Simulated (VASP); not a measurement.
# Cs4Te2O2F7 (a cell with a defect) in VASP: further runs, part 2 of 2

VASP 6.6.1. The steps go on from the part before.

## Step 3: Single point, PBEsol

Input file INCAR:

```
ALGO     = Normal         # electronic algorithm
EDIFF    = 1E-7           # SCF threshold, eV
ENCUT    = 520            # plane-wave cutoff, eV
GGA      = PS             # functional
ISIF     = 2              # what is computed and relaxed
ISMEAR   = -1             # smearing method
LASPH    = T              # aspherical terms in the spheres
LCHARG   = T              # write CHGCAR
LELF     = T              # ELF
LREAL    = Auto         
LVHAR    = T            
LWAVE    = F              # write WAVECAR
NBANDS   = 68             # bands
NELM     = 100            # most SCF steps
PREC     = Accurate       # precision mode
SIGMA    = 0.05           # smearing width, eV
```

Input file KPOINTS:

```
k-points
0
Gamma
  2 2 1
```

Input file POSCAR:

```
Cs4Te2O2F7
1.0
    3.3475000000     -7.3202000000      0.0000000000
    3.3475000000      7.3202000000      0.0000000000
    0.0000000000      0.0000000000      7.1709000000
Cs Te O F
4 2 2 7
Direct
    0.5043945948      0.5714829257      0.2355492337
    0.5545151492      0.4002570688      0.7570318928
    0.7756997000      0.2939642283      0.2491040176
    0.1991744854      0.7472332816      0.7490412640
    0.1166328187      0.9007234173      0.2584194453
    0.8872153725      0.1126053892      0.7652038098
    0.2119503709      0.7546814439      0.3049965834
    0.7571757041      0.2203597701      0.7080282810
    0.2902011194      0.1152059007      0.0330084090
    0.6200804034      0.8353340850      0.6016678520
    0.0689476001      0.3603877247      0.9860129133
    0.8419707402      0.6233018513      0.4756864550
    0.6995013122      0.9655322950      1.0449455438
    0.4204826360      0.1534680735      0.3658954943
    0.1060201667      0.3229268086      0.5564155127
```

Potentials or basis: VASP PAW PBE potentials, release 64 (Cs_sv, Te, O, F).

On the command line:

```bash
cat potpaw_PBE.64/Cs_sv/POTCAR potpaw_PBE.64/Te/POTCAR potpaw_PBE.64/O/POTCAR potpaw_PBE.64/F/POTCAR > POTCAR
mpirun -np 1 vasp_std > vasp.out
```

OUTCAR:

```text
EDIFF = 1E-7
   ENCUT = 520
   GGA = PS
   ISIF = 2
   ISMEAR = -1
   LASPH = T
   LREAL = Auto
   NELM = 100
   PREC = Accurate

 ion  position               nearest neighbor table
   1  0.504  0.571  0.236-
   2  0.555  0.400  0.757-
   3  0.776  0.294  0.249-  14 2.43
   4  0.199  0.747  0.749-
   5  0.117  0.901  0.258-   7 1.81  14 2.05   9 2.10  12 2.42
   6  0.887  0.113  0.765-   8 1.79  15 2.08  10 2.17  11 2.19  13 2.32
   7  0.212  0.755  0.305-   5 1.81
   8  0.757  0.220  0.708-   6 1.79
   9  0.290  0.115  0.033-   5 2.10
  10  0.620  0.835  0.602-   6 2.17
  11  0.069  0.360  0.986-   6 2.19
  12  0.842  0.623  0.476-   5 2.42
  13  0.700  0.966  0.045-   6 2.32
  14  0.420  0.153  0.366-   5 2.05   3 2.43
  15  0.106  0.323  0.556-   6 2.08

[... 203 lines left out ...]
      5     -21.0132      2.00000
      6     -20.4588      2.00000
[... 265 lines left out ...]
     65       7.2245      0.00000
     66       7.5067      0.00000
 [bands above 66 left out]

------------------------ aborting loop because EDIFF is reached ----------------------------------------

  FORCE on cell =-STRESS in cart. coord.  units (eV):
  Direction    XX          YY          ZZ          XY          YZ          ZX
  --------------------------------------------------------------------------------------
  -------------------------------------------------------------------------------------
  Total        4.1210369      5.6778864     -2.7625895     -1.4436256      2.1991302     -2.0283352
  in kB       18.7875388     25.8851141    -12.5944654     -6.5813951     10.0256915     -9.2470482
  external PRESSURE =      10.6927292 kB  Pullay stress =       0.0000000 kB

 VOLUME and BASIS-vectors are now :
 -----------------------------------------------------------------------------
  energy-cutoff  :      520.00
  volume of cell :      351.44
      direct lattice vectors                 reciprocal lattice vectors
     3.347500000 -7.320200000  0.000000000     0.149365198 -0.068304145  0.000000000
     3.347500000  7.320200000  0.000000000     0.149365198  0.068304145  0.000000000
     0.000000000  0.000000000  7.170900000     0.000000000  0.000000000  0.139452509

 POSITION                                       TOTAL-FORCE (eV/Angst)
 -----------------------------------------------------------------------------------
      3.60150      0.49110      1.68910        -0.192905      0.704057      0.371081
      3.19610     -1.12920      5.42860         0.091832      0.237995     -0.450014
      3.58070     -3.52640      1.78630         0.944153     -1.203592     -0.051781
      3.16810      4.01190      5.37130         0.095196     -0.458048     -0.274417
      3.40560      5.73970      1.85310        -1.239902      0.760289      0.523636
      3.34690     -5.67030      5.48720        -0.429635      0.626930      0.859114
      3.23580      3.97290      2.18710        -0.023703     -0.953659     -0.289800
      3.27230     -3.92960      5.07720        -0.108136      0.751074      0.441346
      1.35710     -1.28100      0.23670        -0.045236     -0.188117     -0.014606
      4.87200      1.57570      4.31450         0.598465     -0.450709      0.616209
      1.43720      2.13340      7.07060         0.071713     -0.637824     -1.339521
      4.90500     -1.60070      3.41110         0.576247      0.463731     -0.288766
      5.57370      1.94740      0.32230        -0.094004     -0.574956     -1.523512
      1.92130     -1.95460      2.62380        -0.115412      1.452927      0.985715
      1.43590      1.58780      3.99000        -0.128674     -0.530099      0.435316
 -----------------------------------------------------------------------------------
    total drift:                               -0.000094      0.005675      0.000138

  FREE ENERGIE OF THE ION-ELECTRON SYSTEM (eV)
  ---------------------------------------------------
  free  energy   TOTEN  =       -65.2643257291 eV

  energy  without entropy=      -65.1960213703  energy(sigma->0) =      -65.23017355
```

OSZICAR:

```text
N       E                     dE             d eps       ncg     rms          rms(c)
DAV:   1     0.857251397535E+03    0.85725E+03   -0.52272E+04   544   0.142E+03
DAV:   2     0.234228776649E+01   -0.85491E+03   -0.83144E+03   696   0.304E+02
DAV:   3    -0.762438120047E+02   -0.78586E+02   -0.78019E+02   640   0.101E+02
[... 11 lines left out ...]
DAV:  15    -0.652643208855E+02   -0.25530E-04   -0.44555E-05   600   0.302E-02    0.298E-02
DAV:  16    -0.652643234130E+02   -0.25276E-05   -0.13647E-05   656   0.183E-02    0.321E-02
DAV:  17    -0.652643253883E+02   -0.19753E-05   -0.65608E-06   592   0.143E-02    0.567E-03
DAV:  18    -0.652643257276E+02   -0.33923E-06   -0.17269E-06   672   0.562E-03    0.209E-03
DAV:  19    -0.652643257291E+02   -0.15189E-08   -0.12576E-07   392   0.228E-03
   1 F= -.65264326E+02 E0= -.65230174E+02  d E =-.683044E-01
```

stdout:

```text
POSCAR found type information on POSCAR CsTeO F
 POSCAR found :  4 types and      15 ions
 scaLAPACK will be used
 -----------------------------------------------------------------------------
|                                                                             |
|                                                                             |
|     You enforced a specific xc type in the INCAR file but a different       |
|     I HOPE YOU KNOW WHAT YOU ARE DOING!                                     |
|                                                                             |
 -----------------------------------------------------------------------------

 LDA part: xc-table for (Slater+PW92), standard interpolation
 POSCAR, INCAR and KPOINTS ok, starting setup
 FFT: planning ... GRIDC
 FFT: planning ... GRID_SOFT
 FFT: planning ... GRID
 WAVECAR not read
 entering main loop
```

It took 3.8 min on 1 thread of Intel Xeon Platinum 8488C (Sapphire Rapids), shared host; peak memory 0.48 GiB.

Results:

| Item | Value |
| --- | --- |
| Free energy | -65.2643 eV |
| Pressure | 1.1 GPa |
| Largest force | 1.760 eV/Å |

Forces on the atoms (eV/Å):
```
Cs  -0.193  0.704  0.371
Cs   0.092  0.238 -0.450
Cs   0.944 -1.204 -0.052
Cs   0.095 -0.458 -0.274
Te  -1.240  0.760  0.524
Te  -0.430  0.627  0.859
O   -0.024 -0.954 -0.290
O   -0.108  0.751  0.441
F   -0.045 -0.188 -0.015
F    0.598 -0.451  0.616
F    0.072 -0.638 -1.340
F    0.576  0.464 -0.289
F   -0.094 -0.575 -1.524
F   -0.115  1.453  0.986
F   -0.129 -0.530  0.435
```

Caveat: the k points lie up to 0.88 Å⁻¹ apart; the PAW data sets were made with another functional, which shifts forces and pressure a little; spin-orbit coupling is left out, which moves the levels of the heavy elements; an odd number of electrons without spin polarisation forces a metal; a magnetic or distorted state may lie lower.

## Step 4: Single point, PBEsol

Input file INCAR:

```
SYSTEM = Cs4Te2O2F7
PREC = Accurate
ENCUT = 520
EDIFF = 1E-6
ISMEAR = -1
SIGMA = 0.05
LREAL = Auto
LASPH = .TRUE.
NELM = 100
ALGO = Normal
ISIF = 2
LWAVE = .FALSE.
LCHARG = .FALSE.
GGA = PS
NBANDS = 68
```

Input file KPOINTS:

```
Automatic mesh
0
G
  2 2 1
  0 0 0
```

Input file POSCAR:

```
Cs4Te2O2F7
1.0
    3.3475000000     -7.3202000000      0.0000000000
    3.3475000000      7.3202000000      0.0000000000
    0.0000000000      0.0000000000      7.1709000000
Cs Te O F
4 2 2 7
Direct
    0.5258930435      0.5796484054      0.2355213432
    0.5519610190      0.3823481669      0.7631120222
    0.7800245989      0.2923876491      0.2379199264
    0.2011740910      0.7503120927      0.7405067704
    0.1212507255      0.9081144724      0.2615292362
    0.8662517373      0.1095511007      0.7774895759
    0.1865531845      0.7291749708      0.2889455996
    0.8039197285      0.2952587629      0.7454433893
    0.2514157375      0.1014744791      0.0343053173
    0.6237981169      0.8580540116      0.6136328773
    0.0800397192      0.3724770843      0.9589591265
    0.7830627317      0.5597901435      0.4784755052
    0.7003378812      0.9758084967      1.0128575214
    0.4327888045      0.2028497318      0.3591738833
    0.0908424977      0.2926675844      0.5804571253
```

Potentials or basis: VASP PAW PBE potentials, release 64 (Cs_sv, Te, O, F).

On the command line:

```bash
cat potpaw_PBE.64/Cs_sv/POTCAR potpaw_PBE.64/Te/POTCAR potpaw_PBE.64/O/POTCAR potpaw_PBE.64/F/POTCAR > POTCAR
mpirun -np 1 vasp_std > vasp.out
```

OUTCAR:

```text
SYSTEM = Cs4Te2O2F7
   PREC = Accurate
   ENCUT = 520
   EDIFF = 1E-6
   ISMEAR = -1
   LREAL = Auto
   LASPH = .TRUE.
   NELM = 100
   ISIF = 2
   GGA = PS

 ion  position               nearest neighbor table
   1  0.526  0.580  0.236-
   2  0.552  0.382  0.763-  12 2.49   8 2.55
   3  0.780  0.292  0.238-  14 2.54
   4  0.201  0.750  0.741-
   5  0.121  0.908  0.262-   7 1.84   9 2.01  14 2.15  12 2.78
   6  0.866  0.110  0.777-   8 1.88  13 1.98  15 1.99  10 2.03  11 2.09
   7  0.187  0.729  0.289-   5 1.84
   8  0.804  0.295  0.745-   6 1.88   2 2.55
   9  0.251  0.101  0.034-   5 2.01
  10  0.624  0.858  0.614-   6 2.03
  11  0.080  0.372  0.959-   6 2.09
  12  0.783  0.560  0.478-   2 2.49   5 2.78
  13  0.700  0.976  0.013-   6 1.98
  14  0.433  0.203  0.359-   5 2.15   3 2.54
  15  0.091  0.293  0.580-   6 1.99

  LATTYP: Found a base centered orthorhombic cell.
 ALAT       =     6.6950000000
 B/A-ratio  =     2.1867662435
 C/A-ratio  =     1.0710828977

  Lattice vectors:

 A1 = (   3.3475000000,  -7.3202000000,   0.0000000000)
 A2 = (   3.3475000000,   7.3202000000,   0.0000000000)
 A3 = (   0.0000000000,   0.0000000000,   7.1709000000)

Analysis of symmetry for initial positions (statically):
=====================================================================
 Subroutine PRICEL returns:
 Original cell was already a primitive cell.

 Routine SETGRP: Setting up the symmetry group for a
 base centered orthorhombic supercell.

 Subroutine GETGRP returns: Found  1 space group operations
 (whereof  1 operations were pure point group operations)
 out of a pool of  8 trial point group operations.

The static configuration has the point symmetry C_1 .

Analysis of symmetry for dynamics (positions and initial velocities):
=====================================================================
 Subroutine PRICEL returns:
 Original cell was already a primitive cell.

 Routine SETGRP: Setting up the symmetry group for a
 base centered orthorhombic supercell.

 Subroutine GETGRP returns: Found  1 space group operations
 (whereof  1 operations were pure point group operations)
 out of a pool of  8 trial point group operations.

The dynamic configuration has the point symmetry C_1 .

 Subroutine INISYM returns: Found  1 space group operations
 (whereof  1 operations are pure point group operations),
 and found     1 'primitive' translations

----------------------------------------------------------------------------------------

                                     Primitive cell

  volume of cell :     351.4368

  direct lattice vectors                    reciprocal lattice vectors
     3.347500000 -7.320200000  0.000000000     0.149365198 -0.068304145  0.000000000
     3.347500000  7.320200000  0.000000000     0.149365198  0.068304145  0.000000000
     0.000000000  0.000000000  7.170900000     0.000000000  0.000000000  0.139452509

[... 70 lines left out ...]
   k-points           NKPTS =      4   k-points in BZ     NKDIM =      4   number of bands    NBANDS=     68
   number of dos      NEDOS =    301   number of ions     NIONS =     15
   total plane-waves  NPLWV = 194400
   dimension x,y,z NGX =    60 NGY =   60 NGZ =   54
   dimension x,y,z NGXF=   120 NGYF=  120 NGZF=  108
   ions per type =               4   2   2   7
   NGX,Y,Z   is equivalent  to a cutoff of  12.39, 12.39, 12.52 a.u.
   NGXF,Y,Z  is equivalent  to a cutoff of  24.78, 24.78, 25.04 a.u.
 SYSTEM =  Cs4Te2O2F7
   PREC   = accura    normal or accurate (medium, high low for compatibility)
   ISTART =      0    job   : 0-new  1-cont  2-samecut
   ICHARG =      2    charge: 1-file 2-atom 10-const
   ISPIN  =      1    spin polarized calculation?
   LNONCOLLINEAR =      F non collinear calculations
   LSORBIT =      F    spin-orbit coupling
   LASPH  =      T    aspherical Exc in radial PAW
   ENCUT  =  520.0 eV  38.22 Ry    6.18 a.u.  14.97 14.97 13.33*2*pi/ulx,y,z
   NELM   =    100;   NELMIN=  2; NELMDL= -5     # of ELM steps
   EDIFF  = 0.1E-05   stopping-criterion for ELM
   LREAL  =      T    real-space projection
   EDIFFG = 0.1E-04   stopping-criterion for IOM
   NSW    =      0    number of steps for IOM
   IBRION =     -1    ionic relax: 0-MD 1-quasi-New 2-CG
   NFREE  =      0    steps in history (QN), initial steepest desc. (CG)
   ISIF   =      2    stress and relaxation
   ISYM   =      2    0-nonsym 1-usesym 2-fastsym
   POTIM  = 0.5000    time-step for ionic-motion
   TEBEG  =    0.0;   TEEND  =   0.0 temperature during run
   PSTRESS=    0.0 pullay stress
   NELECT =     109.0000    total number of electrons
   NUPDOWN=      -1.0000    fix difference up-down
   EMIN   =  10.00;   EMAX   =-10.00  energy-range for DOS
   EFERMI =   0.00;   METHOD = LEGACY
   ISMEAR =    -1;   SIGMA  =   0.05  broadening in eV -4-tet -1-fermi 0-gaus
   EFERMI_NEDOS =   21; number of points for ismear=-14 and -15
   IALGO  =     38    algorithm
   IMIX   =      4    mixing-type and parameters
     AMIX     =   0.40;   BMIX     =  1.00
     AMIX_MAG =   1.60;   BMIX_MAG =  1.00
  volume/ion in A,a.u.               =      23.43       158.11
  Fermi-wavevector in a.u.,A,eV,Ry     =   1.108157  2.094113 16.708115  1.228012
  Thomas-Fermi vector in A             =   2.244680
   LORBIT       =      0    0 simple, 1 ext, 2 COOP (PROOUT), +10 PAW based schemes
   GGA     = PS    functional components
   LHFCALC =     F    Hartree Fock is set to
   AEXX    =    0.0000 exact exchange contribution
   IVDW    =     0    specifies the selected vdW correction
   LEPSILON=     F    determine dielectric tensor
   LRPA    =     F    only Hartree local field effects (RPA)
 non-spin polarized calculation
  energy-cutoff  :      520.00
  volume of cell :      351.44
 maximum number of plane-waves:      9488
 NGX is ok and might be reduce to    60
   NGX = 29   NGY = 29   NGZ = 27

 number of electron     109.0000010 magnetization

 Free energy of the ion-electron system (eV)
  ---------------------------------------------------
  ext. energy  EPLUGINS =         0.00000000
  ---------------------------------------------------
  free energy    TOTEN  =       -64.54648980 eV

  energy without entropy =      -64.48011309  energy(sigma->0) =      -64.51330144

 E-fermi :   2.1924     XC(G=0):  -8.4596

 val. band max:        2.1740328823   @ k =   0.0000   0.0000   0.0000
 cond. band min:       2.1964261949   @ k =  -0.0000   0.5000   0.0000
 fundamental gap:      0.0223933126
 Fermi energy:         2.1924460723

 k-point     1 :       0.0000    0.0000    0.0000
  band No.  band energies     occupation
      1     -22.7092      2.00000
      2     -22.3656      2.00000
      3     -21.8277      2.00000
      4     -21.7586      2.00000
      5     -21.5209      2.00000
      6     -20.8575      2.00000
[... 265 lines left out ...]
     65       7.2124      0.00000
     66       7.3350      0.00000
 [bands above 66 left out]

------------------------ aborting loop because EDIFF is reached ----------------------------------------

  FORCE on cell =-STRESS in cart. coord.  units (eV):
  Direction    XX          YY          ZZ          XY          YZ          ZX
  --------------------------------------------------------------------------------------
  -------------------------------------------------------------------------------------
  Total        8.4882509      4.5198065      9.7987825     -4.9683420      2.2883963     -3.8827807
  in kB       38.6973830     20.6055037     44.6720112    -22.6503477     10.4326497    -17.7013443
  external PRESSURE =      34.6582993 kB  Pullay stress =       0.0000000 kB

 VOLUME and BASIS-vectors are now :
 -----------------------------------------------------------------------------
  energy-cutoff  :      520.00
  volume of cell :      351.44
      direct lattice vectors                 reciprocal lattice vectors
     3.347500000 -7.320200000  0.000000000     0.149365198 -0.068304145  0.000000000
     3.347500000  7.320200000  0.000000000     0.149365198  0.068304145  0.000000000
     0.000000000  0.000000000  7.170900000     0.000000000  0.000000000  0.139452509

 POSITION                                       TOTAL-FORCE (eV/Angst)
 -----------------------------------------------------------------------------------
      3.70080      0.39350      1.68890        -0.164874      0.924632      0.193307
      3.12760     -1.24160      5.47220        -0.219205      1.054919      0.051852
      3.58990     -3.56960      1.70610         0.534322     -0.865196      0.242559
      3.18510      4.01980      5.31010        -0.133134     -0.347891     -0.217136
      3.44580      5.76000      1.87540        -1.677598      0.301642      1.303676
      3.26650     -5.53920      5.57530         2.360334      0.711236     -0.021906
      3.06540      3.97210      2.07200         1.091496      0.050150     -0.254590
      3.67950     -3.72350      5.34550        -1.801437     -1.532963     -0.220788
      1.18130     -1.09760      0.24600         0.363783     -0.281235     -0.238274
      4.96050      1.71480      4.40030        -0.503480      0.395079     -0.390454
      1.51480      2.14070      6.87660         0.576011     -0.992351      0.336761
      4.49520     -1.63440      3.43110         1.526139      0.392027     -0.695346
      5.61090      2.01650      0.09220        -1.445455      0.199782      0.847664
      2.12780     -1.68320      2.57560        -1.270411      0.366129      0.146440
      1.28380      1.47740      4.16240         0.763509     -0.375960     -1.083763
 -----------------------------------------------------------------------------------
    total drift:                                0.005334      0.007921     -0.006360

  FREE ENERGIE OF THE ION-ELECTRON SYSTEM (eV)
  ---------------------------------------------------
  free  energy   TOTEN  =       -64.5464897998 eV

  energy  without entropy=      -64.4801130856  energy(sigma->0) =      -64.51330144
```

Wall time 4 min (1 thread of Intel Xeon Platinum 8488C (Sapphire Rapids), shared host); peak memory 0.47 GiB.

Results:

```yaml
Free_energy: -64.5465 eV
Pressure: 3.5 GPa
Largest_force: 2.465 eV/Å
```

Forces on the atoms (eV/Å):
```
Cs  -0.165  0.925  0.193
Cs  -0.219  1.055  0.052
Cs   0.534 -0.865  0.243
Cs  -0.133 -0.348 -0.217
Te  -1.678  0.302  1.304
Te   2.360  0.711 -0.022
O    1.091  0.050 -0.255
O   -1.801 -1.533 -0.221
F    0.364 -0.281 -0.238
F   -0.503  0.395 -0.390
F    0.576 -0.992  0.337
F    1.526  0.392 -0.695
F   -1.445  0.200  0.848
F   -1.270  0.366  0.146
F    0.764 -0.376 -1.084
```

Stress tensor (GPa, compression positive):
```
 3.87 -2.27 -1.77
-2.27  2.06  1.04
-1.77  1.04  4.47
```

Caveat: the k points lie up to 0.88 Å⁻¹ apart; the PAW data sets were made with another functional, which shifts forces and pressure a little; spin-orbit coupling is left out, which moves the levels of the heavy elements; an odd number of electrons without spin polarisation forces a metal; a magnetic or distorted state may lie lower.
